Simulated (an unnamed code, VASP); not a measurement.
## MnZn: VASP beside the unnamed code

Contents of INCAR:

```
SYSTEM = MnZn
ALGO = Normal
EDIFF = 1E-7
EDIFFG = -0.005
ENCUT = 600
GGA = CA
IBRION = 2
ISIF = 3
ISMEAR = -1
ISPIN = 2
LASPH = .True.
LCHARG = .False.
LMAXMIX = 4
LORBIT = 11
LREAL = .False.
LWAVE = .False.
MAGMOM = 4 0
NELM = 150
NSW = 100
PREC = Accurate
SIGMA = 0.05
```

Contents of KPOINTS:

```
k-points
0
Gamma
  11 11 11
  0 0 0
```

Contents of POSCAR:

```
MnZn
1.0
    3.1103993697      0.0000000000      0.0000000000
    0.0000000000      3.1103993697      0.0000000000
    0.0000000000      0.0000000000      3.1103993697
Mn Zn
1 1
Direct
    0.0000000000      0.0000000000      0.0000000000
    0.5000000000      0.5000000000      0.5000000000
```

Input for the unnamed code:

```yaml
crystal:
  lattice:
    - [3.1103993697, 0.0, 0.0]
    - [0.0, 3.1103993697, 0.0]
    - [0.0, 0.0, 3.1103993697]
  atoms:
    - { symbol: Mn, position: [0.0, 0.0, 0.0], spin: 4.0 }
    - { symbol: Zn, position: [0.5, 0.5, 0.5] }
magnetization:
  spin_polarized: true
kpoints:
  mp_grid: { grid: [11, 11, 11] }
scf:
  occupations: { method: fermi_dirac, width: 0.05 }
hamiltonian:
  xc: lda
  pseudopotentials: { kind: all_electron, lapw: { basis_error: 0.001 } }
output:
  forces: true
  stress: true
relax:
  f_tol: 0.005
  max_steps: 80
  cell: {}
```

Alike in both runs: task relaxation of cell and atoms; functional LDA; k mesh 11 × 11 × 11; occupations fermi-dirac, width 0.05 eV; collinear spin.

```csv
,VASP,unnamed code
version,VASP 6.6.1,unnamed code
potentials or method,"VASP PAW LDA potentials, release 64 (Mn_pv, Zn)","all-electron LAPW, scalar-relativistic"
plane-wave cutoff (eV),600,see its input
```

```csv
,VASP,unnamed code,unnamed code less VASP
net moment per atom (μB),1.31,1.33,+0.014
size of the moment on the site where the two differ most (μB),2.59,2.62,+0.031
relaxed volume (Å³/atom),12.13,12.10,-0.025
relaxed cell length with the largest relative difference (Å),2.895,2.893,-0.0020
energy change over the relaxation (meV/atom),-226,-223,+3.8
```

Site moments also hang on the region over which each program counts them. The unnamed code ran all-electron here, so the differences hold the error of VASP's frozen core and of both bases.

Caveats: the volume moved by over 15 % (VASP). LDA usually gives volumes a few per cent too small. Zero-point motion and thermal expansion aren't in these numbers.

Cost of the runs:

- unnamed code: 79 s of wall time on 1 thread (processor not recorded), started by `dft run input.yaml --threads 1 --pin off --max-ram 3072MiB --backend cpu --events-out ev --progress --plain --runs-dir out`.

Each run was timed once on a shared host, so it is rough. The unnamed code's time covers its whole relaxation, of 6 steps. The unnamed code was a development build. These times show the scale of the cost.
